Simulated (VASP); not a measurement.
# HfC (Fm-3m) in VASP: a series of runs, part 6 of 7

VASP 6.6.1.

### 90 Equation of state, LDA, 12.95 Å³/atom

Input file INCAR:

```
PREC = Accurate
ENCUT = 450
EDIFF = 1E-7
ISMEAR = -1
SIGMA = 0.2
LREAL = F
LASPH = T
NELM = 100
ALGO = Normal
ISIF = 2
LWAVE = F
LCHARG = F
ADDGRID = F
```

Input file KPOINTS:

```
regular mesh
0
Gamma
  15 15 15
```

Input file POSCAR:

```
HfC
1.0
    0.0000000000      2.3480212992      2.3480212992
    2.3480212992      0.0000000000      2.3480212992
    2.3480212992      2.3480212992      0.0000000000
Hf C
1 1
Direct
    0.5000000000      0.5000000000      0.5000000000
    0.0000000000      0.0000000000      0.0000000000
```

Potentials or basis: VASP PAW LDA potentials, release 64 (Hf, C).

On the command line:

```
> cat potpaw_LDA.64/Hf/POTCAR potpaw_LDA.64/C/POTCAR > POTCAR
> mpirun -np 1 vasp_std > vasp.out
```

It took 51 s on 1 thread of AMD EPYC, shared host; peak memory 0.11 GiB.

These settings aren't checked as converged: the numbers below hold their error.

What came out:

```
Free energy            : -22.8778 eV
Band gap on the k mesh : none (metal or under the smearing width)
```

Caveat: the cutoff is under 1.25 times the usual one of these potentials, so pressure, stress and relaxed cells hold a basis-set (Pulay) error.

### 91 Equation of state, LDA, 12.19 Å³/atom

Edit INCAR of step 90 so:

```diff
@@ -4,3 +4,3 @@
 ISMEAR = -1
-SIGMA = 0.2
+SIGMA = 0.1
 LREAL = F
```

KPOINTS is that of step 90.

Input file POSCAR:

```
HfC
1.0
    0.0000000000      2.3015135458      2.3015135458
    2.3015135458      0.0000000000      2.3015135458
    2.3015135458      2.3015135458      0.0000000000
Hf C
1 1
Direct
    0.5000000000      0.5000000000      0.5000000000
    0.0000000000      0.0000000000      0.0000000000
```

On the command line:

```
> cat potpaw_LDA.64/Hf/POTCAR potpaw_LDA.64/C/POTCAR > POTCAR
> mpirun -np 1 vasp_std > vasp.out
```

Run time: 37 s. Hardware: 1 thread of AMD EPYC, shared host; peak memory 0.11 GiB.

These settings aren't checked as converged: the numbers below hold their error.

What came out:

* Free energy: -22.9693 eV
* Band gap on the k mesh: none (metal or under the smearing width)

Caveat: the cutoff is under 1.25 times the usual one of these potentials, so pressure, stress and relaxed cells hold a basis-set (Pulay) error.

### 92 Equation of state, LDA, 12.95 Å³/atom

INCAR is that of step 91.

KPOINTS is that of step 91.

Input file POSCAR:

```
HfC
1.0
    0.0000000000      2.3480212992      2.3480212992
    2.3480212992      0.0000000000      2.3480212992
    2.3480212992      2.3480212992      0.0000000000
Hf C
1 1
Direct
    0.5000000000      0.5000000000      0.5000000000
    0.0000000000      0.0000000000      0.0000000000
```

On the command line:

```
> cat potpaw_LDA.64/Hf/POTCAR potpaw_LDA.64/C/POTCAR > POTCAR
> mpirun -np 1 vasp_std > vasp.out
```

Wall time 39 s (1 thread of AMD EPYC, shared host); peak memory 0.11 GiB.

The run converged, but some of its settings lie outside the range that counts as converged, so its numbers aren't taken as properties of the crystal.

What came out:

| Property | Result |
| --- | --- |
| Free energy | -22.8619 eV |
| Band gap on the k mesh | none (metal or under the smearing width) |

Caveat: the cutoff is under 1.25 times the usual one of these potentials, so pressure, stress and relaxed cells hold a basis-set (Pulay) error.

### 93 Equation of state, LDA, 12.19 Å³/atom

Edit INCAR of step 92 so:

```diff
@@ -4,3 +4,3 @@
 ISMEAR = -1
-SIGMA = 0.1
+SIGMA = 0.05
 LREAL = F
```

KPOINTS is that of step 92.

Input file POSCAR:

```
HfC
1.0
    0.0000000000      2.3015135458      2.3015135458
    2.3015135458      0.0000000000      2.3015135458
    2.3015135458      2.3015135458      0.0000000000
Hf C
1 1
Direct
    0.5000000000      0.5000000000      0.5000000000
    0.0000000000      0.0000000000      0.0000000000
```

Potentials or basis: VASP PAW LDA potentials, release 64 (Hf, C).

On the command line:

```
> cat potpaw_LDA.64/Hf/POTCAR potpaw_LDA.64/C/POTCAR > POTCAR
> mpirun -np 1 vasp_std > vasp.out
```

Run time: 37 s. Hardware: 1 thread of AMD EPYC, shared host; peak memory 0.11 GiB.

These settings aren't checked as converged: the numbers below hold their error.

What came out:

* Free energy: -22.9653 eV
* Band gap on the k mesh: none (metal or under the smearing width)

Caveat: the cutoff is under 1.25 times the usual one of these potentials, so pressure, stress and relaxed cells hold a basis-set (Pulay) error.

### 94 Equation of state, LDA, 12.95 Å³/atom

INCAR is that of step 93.

KPOINTS is that of step 93.

Input file POSCAR:

```
HfC
1.0
    0.0000000000      2.3480212992      2.3480212992
    2.3480212992      0.0000000000      2.3480212992
    2.3480212992      2.3480212992      0.0000000000
Hf C
1 1
Direct
    0.5000000000      0.5000000000      0.5000000000
    0.0000000000      0.0000000000      0.0000000000
```

On the command line:

```
> cat potpaw_LDA.64/Hf/POTCAR potpaw_LDA.64/C/POTCAR > POTCAR
> mpirun -np 1 vasp_std > vasp.out
```

It took 38 s on 1 thread of AMD EPYC, shared host; peak memory 0.11 GiB.

The run converged, but some of its settings lie outside the range that counts as converged, so its numbers aren't taken as properties of the crystal.

Results:

```
Free energy            : -22.8578 eV
Band gap on the k mesh : none (metal or under the smearing width)
```

Caveat: the cutoff is under 1.25 times the usual one of these potentials, so pressure, stress and relaxed cells hold a basis-set (Pulay) error.

### 95 Equation of state, LDA, 12.19 Å³/atom

Edit INCAR of step 94 so:

```diff
@@ -4,3 +4,3 @@
 ISMEAR = -1
-SIGMA = 0.05
+SIGMA = 0.02
 LREAL = F
```

KPOINTS is that of step 94.

Input file POSCAR:

```
HfC
1.0
    0.0000000000      2.3015135458      2.3015135458
    2.3015135458      0.0000000000      2.3015135458
    2.3015135458      2.3015135458      0.0000000000
Hf C
1 1
Direct
    0.5000000000      0.5000000000      0.5000000000
    0.0000000000      0.0000000000      0.0000000000
```

On the command line:

```
> cat potpaw_LDA.64/Hf/POTCAR potpaw_LDA.64/C/POTCAR > POTCAR
> mpirun -np 1 vasp_std > vasp.out
```

Wall time 38 s (1 thread of AMD EPYC, shared host); peak memory 0.11 GiB.

The run converged, but some of its settings lie outside the range that counts as converged, so its numbers aren't taken as properties of the crystal.

What came out:

```yaml
Free_energy: -22.9639 eV
Band_gap_on_the_k_mesh: none (metal or under the smearing width)
```

Caveat: the cutoff is under 1.25 times the usual one of these potentials, so pressure, stress and relaxed cells hold a basis-set (Pulay) error.

### 96 Equation of state, LDA, 12.95 Å³/atom

INCAR is that of step 95.

KPOINTS is that of step 95.

Input file POSCAR:

```
HfC
1.0
    0.0000000000      2.3480212992      2.3480212992
    2.3480212992      0.0000000000      2.3480212992
    2.3480212992      2.3480212992      0.0000000000
Hf C
1 1
Direct
    0.5000000000      0.5000000000      0.5000000000
    0.0000000000      0.0000000000      0.0000000000
```

Potentials or basis: VASP PAW LDA potentials, release 64 (Hf, C).

On the command line:

```
> cat potpaw_LDA.64/Hf/POTCAR potpaw_LDA.64/C/POTCAR > POTCAR
> mpirun -np 1 vasp_std > vasp.out
```

Run time: 38 s. Hardware: 1 thread of AMD EPYC, shared host; peak memory 0.11 GiB.

The run converged, but some of its settings lie outside the range that counts as converged, so its numbers aren't taken as properties of the crystal.

What came out:

```
Free energy            : -22.8561 eV
Band gap on the k mesh : none (metal or under the smearing width)
```

Caveat: the cutoff is under 1.25 times the usual one of these potentials, so pressure, stress and relaxed cells hold a basis-set (Pulay) error.

### 97 Equation of state, LDA, 12.19 Å³/atom

Edit INCAR of step 96 so:

```diff
@@ -3,4 +3,4 @@
 EDIFF = 1E-7
-ISMEAR = -1
-SIGMA = 0.02
+ISMEAR = -5
+SIGMA = 0.15
 LREAL = F
```

KPOINTS is that of step 96.

Input file POSCAR:

```
HfC
1.0
    0.0000000000      2.3015135458      2.3015135458
    2.3015135458      0.0000000000      2.3015135458
    2.3015135458      2.3015135458      0.0000000000
Hf C
1 1
Direct
    0.5000000000      0.5000000000      0.5000000000
    0.0000000000      0.0000000000      0.0000000000
```

On the command line:

```
> cat potpaw_LDA.64/Hf/POTCAR potpaw_LDA.64/C/POTCAR > POTCAR
> mpirun -np 1 vasp_std > vasp.out
```

Run time: 35 s. Hardware: 1 thread of AMD EPYC, shared host; peak memory 0.11 GiB.

These settings aren't checked as converged: the numbers below hold their error.

What came out:

| Property | Result |
| --- | --- |
| Free energy | -22.9646 eV |
| Band gap on the k mesh | none (metal or under the smearing width) |

Caveat: the cutoff is under 1.25 times the usual one of these potentials, so pressure, stress and relaxed cells hold a basis-set (Pulay) error; tetrahedron occupations give inexact forces and stress in metals.

### 98 Equation of state, LDA, 12.95 Å³/atom

INCAR is that of step 97.

KPOINTS is that of step 97.

Input file POSCAR:

```
HfC
1.0
    0.0000000000      2.3480212992      2.3480212992
    2.3480212992      0.0000000000      2.3480212992
    2.3480212992      2.3480212992      0.0000000000
Hf C
1 1
Direct
    0.5000000000      0.5000000000      0.5000000000
    0.0000000000      0.0000000000      0.0000000000
```

On the command line:

```
> cat potpaw_LDA.64/Hf/POTCAR potpaw_LDA.64/C/POTCAR > POTCAR
> mpirun -np 1 vasp_std > vasp.out
```

It took 40 s on 1 thread of AMD EPYC, shared host; peak memory 0.12 GiB.

These settings aren't checked as converged: the numbers below hold their error.

What came out:

- Free energy: -22.8573 eV
- Band gap on the k mesh: none (metal or under the smearing width)

Caveat: the cutoff is under 1.25 times the usual one of these potentials, so pressure, stress and relaxed cells hold a basis-set (Pulay) error; tetrahedron occupations give inexact forces and stress in metals.

### 99 Equation of state, LDA, 12.19 Å³/atom

Edit INCAR of step 98 so:

```diff
@@ -3,3 +3,3 @@
 EDIFF = 1E-7
-ISMEAR = -5
+ISMEAR = 0
 SIGMA = 0.15
```

KPOINTS is that of step 98.

Input file POSCAR:

```
HfC
1.0
    0.0000000000      2.3015135458      2.3015135458
    2.3015135458      0.0000000000      2.3015135458
    2.3015135458      2.3015135458      0.0000000000
Hf C
1 1
Direct
    0.5000000000      0.5000000000      0.5000000000
    0.0000000000      0.0000000000      0.0000000000
```

Potentials or basis: VASP PAW LDA potentials, release 64 (Hf, C).

On the command line:

```
> cat potpaw_LDA.64/Hf/POTCAR potpaw_LDA.64/C/POTCAR > POTCAR
> mpirun -np 1 vasp_std > vasp.out
```

It took 41 s on 1 thread of AMD EPYC, shared host; peak memory 0.11 GiB.

These settings aren't checked as converged: the numbers below hold their error.

What came out:

- Free energy: -22.9659 eV
- Band gap on the k mesh: none (metal or under the smearing width)

Caveat: the cutoff is under 1.25 times the usual one of these potentials, so pressure, stress and relaxed cells hold a basis-set (Pulay) error.

### 100 Equation of state, LDA, 12.95 Å³/atom

INCAR is that of step 99.

KPOINTS is that of step 99.

Input file POSCAR:

```
HfC
1.0
    0.0000000000      2.3480212992      2.3480212992
    2.3480212992      0.0000000000      2.3480212992
    2.3480212992      2.3480212992      0.0000000000
Hf C
1 1
Direct
    0.5000000000      0.5000000000      0.5000000000
    0.0000000000      0.0000000000      0.0000000000
```

On the command line:

```
> cat potpaw_LDA.64/Hf/POTCAR potpaw_LDA.64/C/POTCAR > POTCAR
> mpirun -np 1 vasp_std > vasp.out
```

It took 38 s on 1 thread of AMD EPYC, shared host; peak memory 0.11 GiB.

These settings aren't checked as converged: the numbers below hold their error.

Results:

- Free energy: -22.8584 eV
- Band gap on the k mesh: none (metal or under the smearing width)

Caveat: the cutoff is under 1.25 times the usual one of these potentials, so pressure, stress and relaxed cells hold a basis-set (Pulay) error.

### 101 Equation of state, LDA, 12.19 Å³/atom

Edit INCAR of step 100 so:

```diff
@@ -3,3 +3,3 @@
 EDIFF = 1E-7
-ISMEAR = 0
+ISMEAR = 1
 SIGMA = 0.15
```

KPOINTS is that of step 100.

Input file POSCAR:

```
HfC
1.0
    0.0000000000      2.3015135458      2.3015135458
    2.3015135458      0.0000000000      2.3015135458
    2.3015135458      2.3015135458      0.0000000000
Hf C
1 1
Direct
    0.5000000000      0.5000000000      0.5000000000
    0.0000000000      0.0000000000      0.0000000000
```

On the command line:

```
> cat potpaw_LDA.64/Hf/POTCAR potpaw_LDA.64/C/POTCAR > POTCAR
> mpirun -np 1 vasp_std > vasp.out
```

Run time: 36 s. Hardware: 1 thread of AMD EPYC, shared host; peak memory 0.11 GiB.

The run converged, but some of its settings lie outside the range that counts as converged, so its numbers aren't taken as properties of the crystal.

Results:

| Property | Result |
| --- | --- |
| Free energy | -22.9640 eV |
| Band gap on the k mesh | none (metal or under the smearing width) |

Caveat: the cutoff is under 1.25 times the usual one of these potentials, so pressure, stress and relaxed cells hold a basis-set (Pulay) error.

### 102 Equation of state, LDA, 12.95 Å³/atom

INCAR is that of step 101.

KPOINTS is that of step 101.

Input file POSCAR:

```
HfC
1.0
    0.0000000000      2.3480212992      2.3480212992
    2.3480212992      0.0000000000      2.3480212992
    2.3480212992      2.3480212992      0.0000000000
Hf C
1 1
Direct
    0.5000000000      0.5000000000      0.5000000000
    0.0000000000      0.0000000000      0.0000000000
```

Potentials or basis: VASP PAW LDA potentials, release 64 (Hf, C).

On the command line:

```
> cat potpaw_LDA.64/Hf/POTCAR potpaw_LDA.64/C/POTCAR > POTCAR
> mpirun -np 1 vasp_std > vasp.out
```

Run time: 38 s. Hardware: 1 thread of AMD EPYC, shared host; peak memory 0.11 GiB.

These settings aren't checked as converged: the numbers below hold their error.

What came out:

- Free energy: -22.8564 eV
- Band gap on the k mesh: none (metal or under the smearing width)

Caveat: the cutoff is under 1.25 times the usual one of these potentials, so pressure, stress and relaxed cells hold a basis-set (Pulay) error.

### 103 Equation of state, LDA, 12.19 Å³/atom

Edit INCAR of step 102 so:

```diff
@@ -1,5 +1,5 @@
 PREC = Accurate
-ENCUT = 450
+ENCUT = 550
 EDIFF = 1E-7
-ISMEAR = 1
+ISMEAR = -1
 SIGMA = 0.15
```

KPOINTS is that of step 102.

Input file POSCAR:

```
HfC
1.0
    0.0000000000      2.3015135458      2.3015135458
    2.3015135458      0.0000000000      2.3015135458
    2.3015135458      2.3015135458      0.0000000000
Hf C
1 1
Direct
    0.5000000000      0.5000000000      0.5000000000
    0.0000000000      0.0000000000      0.0000000000
```

On the command line:

```
> cat potpaw_LDA.64/Hf/POTCAR potpaw_LDA.64/C/POTCAR > POTCAR
> mpirun -np 1 vasp_std > vasp.out
```

It took 56 s on 1 thread of AMD EPYC, shared host; peak memory 0.14 GiB.

These settings aren't checked as converged: the numbers below hold their error.

What came out:

| Item | Value |
| --- | --- |
| Free energy | -22.9733 eV |
| Pressure | -4.1 GPa |
| Band gap on the k mesh | none (metal or under the smearing width) |

### 104 Equation of state, LDA, 12.95 Å³/atom

INCAR is that of step 103.

KPOINTS is that of step 103.

Input file POSCAR:

```
HfC
1.0
    0.0000000000      2.3480212992      2.3480212992
    2.3480212992      0.0000000000      2.3480212992
    2.3480212992      2.3480212992      0.0000000000
Hf C
1 1
Direct
    0.5000000000      0.5000000000      0.5000000000
    0.0000000000      0.0000000000      0.0000000000
```

On the command line:

```
> cat potpaw_LDA.64/Hf/POTCAR potpaw_LDA.64/C/POTCAR > POTCAR
> mpirun -np 1 vasp_std > vasp.out
```

It took 55 s on 1 thread of AMD EPYC, shared host; peak memory 0.13 GiB.

The run converged, but some of its settings lie outside the range that counts as converged, so its numbers aren't taken as properties of the crystal.

Results:

```yaml
Free_energy: -22.8661 eV
Pressure: -18.1 GPa
Band_gap_on_the_k_mesh: none (metal or under the smearing width)
```

### 105 Equation of state, LDA, 12.19 Å³/atom

Edit INCAR of step 104 so:

```diff
@@ -1,2 +1,2 @@
-PREC = Accurate
+PREC = Low
 ENCUT = 550
```

KPOINTS is that of step 104.

Input file POSCAR:

```
HfC
1.0
    0.0000000000      2.3015135458      2.3015135458
    2.3015135458      0.0000000000      2.3015135458
    2.3015135458      2.3015135458      0.0000000000
Hf C
1 1
Direct
    0.5000000000      0.5000000000      0.5000000000
    0.0000000000      0.0000000000      0.0000000000
```

Potentials or basis: VASP PAW LDA potentials, release 64 (Hf, C).

On the command line:

```
> cat potpaw_LDA.64/Hf/POTCAR potpaw_LDA.64/C/POTCAR > POTCAR
> mpirun -np 1 vasp_std > vasp.out
```

It took 28 s on 1 thread of AMD EPYC, shared host; peak memory 0.1 GiB.

The run converged, but some of its settings lie outside the range that counts as converged, so its numbers aren't taken as properties of the crystal.

Results:

```yaml
Free_energy: -22.9736 eV
Pressure: -4.1 GPa
Band_gap_on_the_k_mesh: none (metal or under the smearing width)
```

### 106 Equation of state, LDA, 12.95 Å³/atom

INCAR is that of step 105.

KPOINTS is that of step 105.

Input file POSCAR:

```
HfC
1.0
    0.0000000000      2.3480212992      2.3480212992
    2.3480212992      0.0000000000      2.3480212992
    2.3480212992      2.3480212992      0.0000000000
Hf C
1 1
Direct
    0.5000000000      0.5000000000      0.5000000000
    0.0000000000      0.0000000000      0.0000000000
```

On the command line:

```
> cat potpaw_LDA.64/Hf/POTCAR potpaw_LDA.64/C/POTCAR > POTCAR
> mpirun -np 1 vasp_std > vasp.out
```

Wall time 26 s (1 thread of AMD EPYC, shared host); peak memory 0.1 GiB.

These settings aren't checked as converged: the numbers below hold their error.

What came out:

* Free energy: -22.8664 eV
* Pressure: -18.1 GPa
* Band gap on the k mesh: none (metal or under the smearing width)

### 107 Equation of state, LDA, 12.19 Å³/atom

Edit INCAR of step 106 so:

```diff
@@ -1,2 +1,2 @@
-PREC = Low
+PREC = Normal
 ENCUT = 550
```

KPOINTS is that of step 106.

Input file POSCAR:

```
HfC
1.0
    0.0000000000      2.3015135458      2.3015135458
    2.3015135458      0.0000000000      2.3015135458
    2.3015135458      2.3015135458      0.0000000000
Hf C
1 1
Direct
    0.5000000000      0.5000000000      0.5000000000
    0.0000000000      0.0000000000      0.0000000000
```

On the command line:

```
> cat potpaw_LDA.64/Hf/POTCAR potpaw_LDA.64/C/POTCAR > POTCAR
> mpirun -np 1 vasp_std > vasp.out
```

Run time: 26 s. Hardware: 1 thread of AMD EPYC, shared host; peak memory 0.11 GiB.

The run converged, but some of its settings lie outside the range that counts as converged, so its numbers aren't taken as properties of the crystal.

Results:

* Free energy: -22.9733 eV
* Pressure: -4.1 GPa
* Band gap on the k mesh: none (metal or under the smearing width)

### 108 Equation of state, LDA, 12.95 Å³/atom

INCAR is that of step 107.

KPOINTS is that of step 107.

Input file POSCAR:

```
HfC
1.0
    0.0000000000      2.3480212992      2.3480212992
    2.3480212992      0.0000000000      2.3480212992
    2.3480212992      2.3480212992      0.0000000000
Hf C
1 1
Direct
    0.5000000000      0.5000000000      0.5000000000
    0.0000000000      0.0000000000      0.0000000000
```

Potentials or basis: VASP PAW LDA potentials, release 64 (Hf, C).

On the command line:

```
> cat potpaw_LDA.64/Hf/POTCAR potpaw_LDA.64/C/POTCAR > POTCAR
> mpirun -np 1 vasp_std > vasp.out
```

It took 25 s on 1 thread of AMD EPYC, shared host; peak memory 0.11 GiB.

The run converged, but some of its settings lie outside the range that counts as converged, so its numbers aren't taken as properties of the crystal.

Results:

| Item | Value |
| --- | --- |
| Free energy | -22.8661 eV |
| Pressure | -18.1 GPa |
| Band gap on the k mesh | none (metal or under the smearing width) |

### 109 Equation of state, LDA, 12.19 Å³/atom

Input file INCAR:

```
PREC = Accurate
ENCUT = 550
EDIFF = 1E-7
ISMEAR = -1
SIGMA = 0.15
LREAL = Auto
LASPH = T
NELM = 100
ALGO = Normal
ISIF = 2
LWAVE = F
LCHARG = F
ADDGRID = F
```

KPOINTS is that of step 108.

Input file POSCAR:

```
HfC
1.0
    0.0000000000      2.3015135458      2.3015135458
    2.3015135458      0.0000000000      2.3015135458
    2.3015135458      2.3015135458      0.0000000000
Hf C
1 1
Direct
    0.5000000000      0.5000000000      0.5000000000
    0.0000000000      0.0000000000      0.0000000000
```

On the command line:

```
> cat potpaw_LDA.64/Hf/POTCAR potpaw_LDA.64/C/POTCAR > POTCAR
> mpirun -np 1 vasp_std > vasp.out
```

It took 1.9 min on 1 thread of AMD EPYC, shared host; peak memory 0.12 GiB.

The run converged, but some of its settings lie outside the range that counts as converged, so its numbers aren't taken as properties of the crystal.

Results:

| Property | Result |
| --- | --- |
| Free energy | -22.9742 eV |
| Pressure | -4.1 GPa |
| Band gap on the k mesh | none (metal or under the smearing width) |

### 110 Equation of state, LDA, 12.95 Å³/atom

INCAR is that of step 109.

KPOINTS is that of step 109.

Input file POSCAR:

```
HfC
1.0
    0.0000000000      2.3480212992      2.3480212992
    2.3480212992      0.0000000000      2.3480212992
    2.3480212992      2.3480212992      0.0000000000
Hf C
1 1
Direct
    0.5000000000      0.5000000000      0.5000000000
    0.0000000000      0.0000000000      0.0000000000
```

On the command line:

```
> cat potpaw_LDA.64/Hf/POTCAR potpaw_LDA.64/C/POTCAR > POTCAR
> mpirun -np 1 vasp_std > vasp.out
```

Wall time 1.8 min (1 thread of AMD EPYC, shared host); peak memory 0.12 GiB.

The run converged, but some of its settings lie outside the range that counts as converged, so its numbers aren't taken as properties of the crystal.

Results:

```yaml
Free_energy: -22.8668 eV
Pressure: -18.1 GPa
Band_gap_on_the_k_mesh: none (metal or under the smearing width)
```

[end of part 6 of 7]
